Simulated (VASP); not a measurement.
A run of VASP 6.6.1:

File INCAR:

```
SYSTEM = ZrIn
PREC = Accurate ; ENCUT = 900
EDIFF = 1E-8 ; ISMEAR = 1
SIGMA = 0.1 ; LREAL = .FALSE.
LASPH = .TRUE. ; NELM = 100
ALGO = Normal ; ISIF = 2
LWAVE = .FALSE. ; LCHARG = .FALSE.
GGA = PE ; NBANDS = 20
ADDGRID = .FALSE.
```

The input KPOINTS:

```
regular mesh
0
G
  21 21 15
  0 0 0
```

File POSCAR:

```
ZrIn
1.0
    3.1406491600      0.0000000000      0.0000000000
    0.0000000000      3.1406491600      0.0000000000
    0.0000000000      0.0000000000      4.4541007200
In Zr
1 1
Direct
    0.5000000000      0.5000000000      0.5000000000
    0.0000000000      0.0000000000      0.0000000000
```

Potentials or basis: VASP PAW PBE potentials, release 64 (In_d, Zr_sv).

Run with:

```sh
$ cat potpaw_PBE.64/In_d/POTCAR potpaw_PBE.64/Zr_sv/POTCAR > POTCAR
$ mpirun -np 1 vasp_std > vasp.out
```

Hardware: 1 thread of Intel(R) Xeon(R) Platinum 8488C (Sapphire Rapids), with other jobs on the host.

**Question.** How long does it take, and how much memory?

**Answer.** It took 7.9 min on 1 thread of Intel(R) Xeon(R) Platinum 8488C (Sapphire Rapids) (shared host), peak memory 1.1 GiB. Counts: scf iterations 16, k points 528.
